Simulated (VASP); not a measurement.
# CsZn4As3 (P4/mmm) in VASP: notebook

CsZn4As3 is run at these levels: r2SCAN; tasks: single point.

All numbers are computed with VASP 6.6.1; they aren't measurements. Logs are shortened: lines on timing, memory, paths and dates and some standing lists are left out, and cuts for length are marked.

### 1 The cell of the first run

It takes space group P4/mmm (No. 123, tetragonal). Conventional cell: a = 4.176 Å, b = 4.176 Å, c = 10.687 Å, α = 90.00°, β = 90.00°, γ = 90.00°. Within 5.0 Å of Cs (site symmetry 4/mmm) lie 8 As at 3.78 Å and 4 Cs at 4.18 Å and 8 Zn at 4.26 Å. Within 3.3 Å of Zn (site symmetry 2mm) lie 4 As at 2.49 to 2.65 Å and 5 Zn at 2.95 to 3.26 Å. As (site symmetry 4mm) has 4 Zn at 2.49 Å within 3.3 Å. As (site symmetry 4/mmm) has 8 Zn at 2.65 Å within 3.5 Å.

### 2 Single point, r2SCAN

File POSCAR:

```
CsZn4As3
1.0
    4.1756054900      0.0000000000      0.0000000000
    0.0000000000      4.1756054900      0.0000000000
    0.0000000000      0.0000000000     10.6866134900
Cs Zn As
1 4 3
Direct
    0.0000000000      0.0000000000      0.5000000000
    0.0000000000      0.5000000000      0.1524867800
    0.5000000000      0.0000000000      0.1524867800
    0.0000000000      0.5000000000      0.8475132200
    0.5000000000      0.0000000000      0.8475132200
    0.5000000000      0.5000000000      0.2792391900
    0.5000000000      0.5000000000      0.7207608100
    0.0000000000      0.0000000000      0.0000000000
```

File INCAR.step1:

```
SYSTEM = CsZn4As3
PREC = Accurate ; ENCUT = 520
ISMEAR = -1 ; SIGMA = 0.1
LREAL = .FALSE. ; LASPH = .TRUE.
NELM = 80 ; NBANDS = 46
GGA = PE ; ALGO = Normal
EDIFF = 1E-4 ; LWAVE = .TRUE.
LCHARG = .FALSE.
```

File INCAR.step2:

```
SYSTEM = CsZn4As3
PREC = Accurate ; ENCUT = 520
EDIFF = 1E-7 ; ISMEAR = -1
SIGMA = 0.1 ; LREAL = .FALSE.
LASPH = .TRUE. ; NELM = 80
ALGO = Normal ; ISIF = 2
LWAVE = .FALSE. ; LCHARG = .FALSE.
METAGGA = R2SCAN ; LMIXTAU = .TRUE.
NBANDS = 46 ; ISTART = 1
```

File KPOINTS:

```
Automatic mesh
0
G
  8 8 3
  0 0 0
```

Potentials or basis: VASP PAW PBE potentials, release 64 (Cs_sv, Zn, As).

Command:

```bash
cat potpaw_PBE.64/Cs_sv/POTCAR potpaw_PBE.64/Zn/POTCAR potpaw_PBE.64/As/POTCAR > POTCAR
cp INCAR.step1 INCAR
mpirun -np 1 vasp_std > vasp.out
cp INCAR.step2 INCAR
mpirun -np 1 vasp_std > vasp.out
```

OUTCAR:

```text
SYSTEM = CsZn4As3
   PREC = Accurate
   ENCUT = 520
   EDIFF = 1E-7
   ISMEAR = -1
   LREAL = .FALSE.
   LASPH = .TRUE.
   NELM = 80
   ISIF = 2
   METAGGA = R2SCAN
   ISTART = 1

 ion  position               nearest neighbor table
   1  0.000  0.000  0.500-
   2  0.000  0.500  0.152-   6 2.49   6 2.49   8 2.65   8 2.65   3 2.95   3 2.95   3 2.95   3 2.95

   3  0.500  0.000  0.152-   6 2.49   6 2.49   8 2.65   8 2.65   2 2.95   2 2.95   2 2.95   2 2.95

   4  0.000  0.500  0.848-   7 2.49   7 2.49   8 2.65   8 2.65   5 2.95   5 2.95   5 2.95   5 2.95

   5  0.500  0.000  0.848-   7 2.49   7 2.49   8 2.65   8 2.65   4 2.95   4 2.95   4 2.95   4 2.95

   6  0.500  0.500  0.279-   2 2.49   3 2.49   3 2.49   2 2.49
   7  0.500  0.500  0.721-   4 2.49   5 2.49   5 2.49   4 2.49
   8  0.000  0.000  0.000-   2 2.65   3 2.65   4 2.65   5 2.65   2 2.65   4 2.65   3 2.65   5 2.65

  LATTYP: Found a simple tetragonal cell.
 ALAT       =     4.1756054900
 C/A-ratio  =     2.5592967333

  Lattice vectors:

 A1 = (   4.1756054900,   0.0000000000,   0.0000000000)
 A2 = (   0.0000000000,   4.1756054900,   0.0000000000)
 A3 = (   0.0000000000,   0.0000000000,  10.6866134900)

Analysis of symmetry for initial positions (statically):
=====================================================================
 Subroutine PRICEL returns:
 Original cell was already a primitive cell.

 Routine SETGRP: Setting up the symmetry group for a
 simple tetragonal supercell.

 Subroutine GETGRP returns: Found 16 space group operations
 (whereof 16 operations were pure point group operations)
 out of a pool of 16 trial point group operations.

The static configuration has the point symmetry D_4h.

Analysis of symmetry for dynamics (positions and initial velocities):
=====================================================================
 Subroutine PRICEL returns:
 Original cell was already a primitive cell.

 Routine SETGRP: Setting up the symmetry group for a
 simple tetragonal supercell.

 Subroutine GETGRP returns: Found 16 space group operations
 (whereof 16 operations were pure point group operations)
 out of a pool of 16 trial point group operations.

The dynamic configuration has the point symmetry D_4h.

 Subroutine INISYM returns: Found 16 space group operations
 (whereof 16 operations are pure point group operations),
 and found     1 'primitive' translations

----------------------------------------------------------------------------------------

                                     Primitive cell

  volume of cell :     186.3284

  direct lattice vectors                    reciprocal lattice vectors
     4.175605490  0.000000000  0.000000000     0.239486226  0.000000000  0.000000000
     0.000000000  4.175605490  0.000000000     0.000000000  0.239486226  0.000000000
     0.000000000  0.000000000 10.686613490     0.000000000  0.000000000  0.093575013

  length of vectors
     4.175605490  4.175605490 10.686613490     0.239486226  0.239486226  0.093575013

  position of ions in fractional coordinates (direct lattice)
     0.000000000  0.000000000  0.500000000
     0.000000000  0.500000000  0.152486780
     0.500000000  0.000000000  0.152486780
     0.000000000  0.500000000  0.847513220
     0.500000000  0.000000000  0.847513220
     0.500000000  0.500000000  0.279239190
     0.500000000  0.500000000  0.720760810
     0.000000000  0.000000000  0.000000000

  ion indices of the primitive-cell ions
   primitive index   ion index
                 1           1
                 2           2
                 3           3
                 4           4
                 5           5
                 6           6
                 7           7
                 8           8

----------------------------------------------------------------------------------------

 KPOINTS: Automatic mesh

Automatic generation of k-mesh.
 Grid dimensions read from file:
 generate k-points for:    8    8    3

 Generating k-lattice:

  Cartesian coordinates                     Fractional coordinates (reciprocal lattice)
     0.029935778  0.000000000  0.000000000     0.125000000  0.000000000  0.000000000
     0.000000000  0.029935778  0.000000000     0.000000000  0.125000000  0.000000000
     0.000000000  0.000000000  0.031191671     0.000000000  0.000000000  0.333333333

  Length of vectors
     0.029935778  0.029935778  0.031191671

  Shift w.r.t. Gamma in fractional coordinates (k-lattice)
     0.000000000  0.000000000  0.000000000

 Subroutine IBZKPT returns following result:
 ===========================================

 Found     30 irreducible k-points:

 Following reciprocal coordinates:
            Coordinates               Weight
  0.000000  0.000000  0.000000      1.000000
  0.125000  0.000000  0.000000      4.000000
  0.250000  0.000000  0.000000      4.000000
  0.375000  0.000000  0.000000      4.000000
  0.500000  0.000000  0.000000      2.000000
  0.125000  0.125000  0.000000      4.000000
[... 16 lines left out ...]
  0.375000  0.125000  0.333333     16.000000
  0.500000  0.125000  0.333333      8.000000
 [... further k-points ...]
   k-points           NKPTS =     30   k-points in BZ     NKDIM =     30   number of bands    NBANDS=     46
   number of dos      NEDOS =    301   number of ions     NIONS =      8
   total plane-waves  NPLWV =  81920
   dimension x,y,z NGX =    32 NGY =   32 NGZ =   80
   dimension x,y,z NGXF=    64 NGYF=   64 NGZF=  160
   ions per type =               1   4   3
   NGX,Y,Z   is equivalent  to a cutoff of  12.74, 12.74, 12.45 a.u.
   NGXF,Y,Z  is equivalent  to a cutoff of  25.48, 25.48, 24.89 a.u.
 SYSTEM =  CsZn4As3
   PREC   = accura    normal or accurate (medium, high low for compatibility)
   ISTART =      1    job   : 0-new  1-cont  2-samecut
   ICHARG =      0    charge: 1-file 2-atom 10-const
   ISPIN  =      1    spin polarized calculation?
   LNONCOLLINEAR =      F non collinear calculations
   LSORBIT =      F    spin-orbit coupling
   LASPH  =      T    aspherical Exc in radial PAW
   ENCUT  =  520.0 eV  38.22 Ry    6.18 a.u.   7.76  7.76 19.87*2*pi/ulx,y,z
   NELM   =     80;   NELMIN=  2; NELMDL=  0     # of ELM steps
   EDIFF  = 0.1E-06   stopping-criterion for ELM
   LREAL  =      F    real-space projection
   EDIFFG = 0.1E-05   stopping-criterion for IOM
   NSW    =      0    number of steps for IOM
   IBRION =     -1    ionic relax: 0-MD 1-quasi-New 2-CG
   NFREE  =      0    steps in history (QN), initial steepest desc. (CG)
   ISIF   =      2    stress and relaxation
   ISYM   =      2    0-nonsym 1-usesym 2-fastsym
   POTIM  = 0.5000    time-step for ionic-motion
   TEBEG  =    0.0;   TEEND  =   0.0 temperature during run
   PSTRESS=    0.0 pullay stress
   NELECT =      72.0000    total number of electrons
   NUPDOWN=      -1.0000    fix difference up-down
   EMIN   =  10.00;   EMAX   =-10.00  energy-range for DOS
   EFERMI =   0.00;   METHOD = LEGACY
   ISMEAR =    -1;   SIGMA  =   0.10  broadening in eV -4-tet -1-fermi 0-gaus
   EFERMI_NEDOS =   21; number of points for ismear=-14 and -15
   IALGO  =     38    algorithm
   IMIX   =      4    mixing-type and parameters
     AMIX     =   0.40;   BMIX     =  1.00
     AMIX_MAG =   1.60;   BMIX_MAG =  1.00
  volume/ion in A,a.u.               =      23.29       157.18
  Fermi-wavevector in a.u.,A,eV,Ry     =   1.192411  2.253330 19.345363  1.421844
  Thomas-Fermi vector in A             =   2.328450
   LORBIT       =      0    0 simple, 1 ext, 2 COOP (PROOUT), +10 PAW based schemes
   METAGGA = R2SCAN    functional components
   LHFCALC =     F    Hartree Fock is set to
   AEXX    =    0.0000 exact exchange contribution
   IVDW    =     0    specifies the selected vdW correction
   LEPSILON=     F    determine dielectric tensor
   LRPA    =     F    only Hartree local field effects (RPA)
 non-spin polarized calculation
  energy-cutoff  :      520.00
  volume of cell :      186.33
 maximum number of plane-waves:      5039
 NGX is ok and might be reduce to    32
   NGX = 15   NGY = 15   NGZ = 39

 number of electron      71.9999894 magnetization

 Free energy of the ion-electron system (eV)
  ---------------------------------------------------
  ext. energy  EPLUGINS =         0.00000000
  ---------------------------------------------------
  free energy    TOTEN  =      -107.98259380 eV

  energy without entropy =     -107.97333907  energy(sigma->0) =     -107.97796644

 E-fermi :   2.9593     XC(G=0): -10.1055

 val. band max:        2.9519658672   @ k =   0.0000   0.0000   0.3333
 cond. band min:       3.4805942355   @ k =   0.1250   0.0000   0.0000
 fundamental gap:      0.5286283683
 Fermi energy:         2.9592603513

 k-point     1 :       0.0000    0.0000    0.0000
  band No.  band energies     occupation
      1     -20.2253      2.00000
      2     -10.0557      2.00000
      3      -9.2076      2.00000
      4      -8.5178      2.00000
      5      -6.5950      2.00000
      6      -6.3692      2.00000
[... 38 lines left out ...]
     45       7.1255      0.00000
     46       7.6311      0.00000

 k-point     2 :       0.1250    0.0000    0.0000
  band No.  band energies     occupation
      1     -20.2155      2.00000
      2      -9.9694      2.00000
      3      -9.1324      2.00000
      4      -8.5211      2.00000
      5      -6.5941      2.00000
      6      -6.4845      2.00000
[... 38 lines left out ...]
     45       7.2281      0.00000
     46       7.8034      0.00000

 k-point     3 :       0.2500    0.0000    0.0000
  band No.  band energies     occupation
      1     -20.1919      2.00000
      2      -9.7312      2.00000
      3      -8.9326      2.00000
      4      -8.5569      2.00000
      5      -6.7246      2.00000
      6      -6.6109      2.00000
[... 1018 lines left out ...]
     45       8.1690      0.00000
     46       8.5101      0.00000

 k-point    24 :       0.5000    0.1250    0.3333
  band No.  band energies     occupation
      1     -20.1489      2.00000
      2      -9.1569      2.00000
      3      -8.6874      2.00000
      4      -8.5545      2.00000
      5      -6.9785      2.00000
      6      -6.6773      2.00000
[... 38 lines left out ...]
     45       8.3965      0.00000
     46       8.5643      0.00000

 [... further k-points ...]

------------------------ aborting loop because EDIFF is reached ----------------------------------------

  FORCE on cell =-STRESS in cart. coord.  units (eV):
  Direction    XX          YY          ZZ          XY          YZ          ZX
  --------------------------------------------------------------------------------------
  -------------------------------------------------------------------------------------
  Total        0.1465739      0.1465739      0.1951646      0.0000000      0.0000000      0.0000000
  in kB        1.2603413      1.2603413      1.6781574      0.0000000      0.0000000      0.0000000
  external PRESSURE =       1.3996133 kB  Pullay stress =       0.0000000 kB

 VOLUME and BASIS-vectors are now :
 -----------------------------------------------------------------------------
  energy-cutoff  :      520.00
  volume of cell :      186.33
      direct lattice vectors                 reciprocal lattice vectors
     4.175605490  0.000000000  0.000000000     0.239486226  0.000000000  0.000000000
     0.000000000  4.175605490  0.000000000     0.000000000  0.239486226  0.000000000
     0.000000000  0.000000000 10.686613490     0.000000000  0.000000000  0.093575013

 POSITION                                       TOTAL-FORCE (eV/Angst)
 -----------------------------------------------------------------------------------
      0.00000      0.00000      5.34331        -0.000000     -0.000000      0.000000
      0.00000      2.08780      1.62957         0.000000     -0.000000      0.002272
      2.08780      0.00000      1.62957        -0.000000     -0.000000      0.002272
      0.00000      2.08780      9.05705        -0.000000     -0.000000     -0.002272
      2.08780      0.00000      9.05705        -0.000000      0.000000     -0.002272
      2.08780      2.08780      2.98412        -0.000000      0.000000      0.024456
      2.08780      2.08780      7.70249         0.000000     -0.000000     -0.024456
      0.00000      0.00000      0.00000        -0.000000     -0.000000      0.000000
 -----------------------------------------------------------------------------------
    total drift:                                0.000000      0.000000     -0.000000

  FREE ENERGIE OF THE ION-ELECTRON SYSTEM (eV)
  ---------------------------------------------------
  free  energy   TOTEN  =      -107.9825938011 eV

  energy  without entropy=     -107.9733390739  energy(sigma->0) =     -107.97796644
```

Run time: 6.9 min. Hardware: 1 thread of Intel Xeon 6975P-C (Granite Rapids), shared host; peak memory 0.43 GiB.

Results:

- Free energy: -107.9826 eV
- Pressure: 0.1 GPa
- Largest force: 0.024 eV/Å
- Band gap on the k mesh: 0.16 eV

Forces in eV/Å, atoms in the order of the input:
```
Cs   0.000  0.000  0.000
Zn   0.000  0.000  0.002
Zn   0.000  0.000  0.002
Zn   0.000  0.000 -0.002
Zn   0.000  0.000 -0.002
As   0.000  0.000  0.024
As   0.000  0.000 -0.024
As   0.000  0.000  0.000
```

Caveat: semilocal functionals underestimate gaps, and a narrow one can read as zero; the PAW data sets were made with another functional, which shifts forces and pressure a little; spin-orbit coupling is left out, which moves the levels of the heavy elements.

(Part 1 of 2 ends here.)

The gap in the log of VASP goes by the Fermi energy; the results here count the filled bands.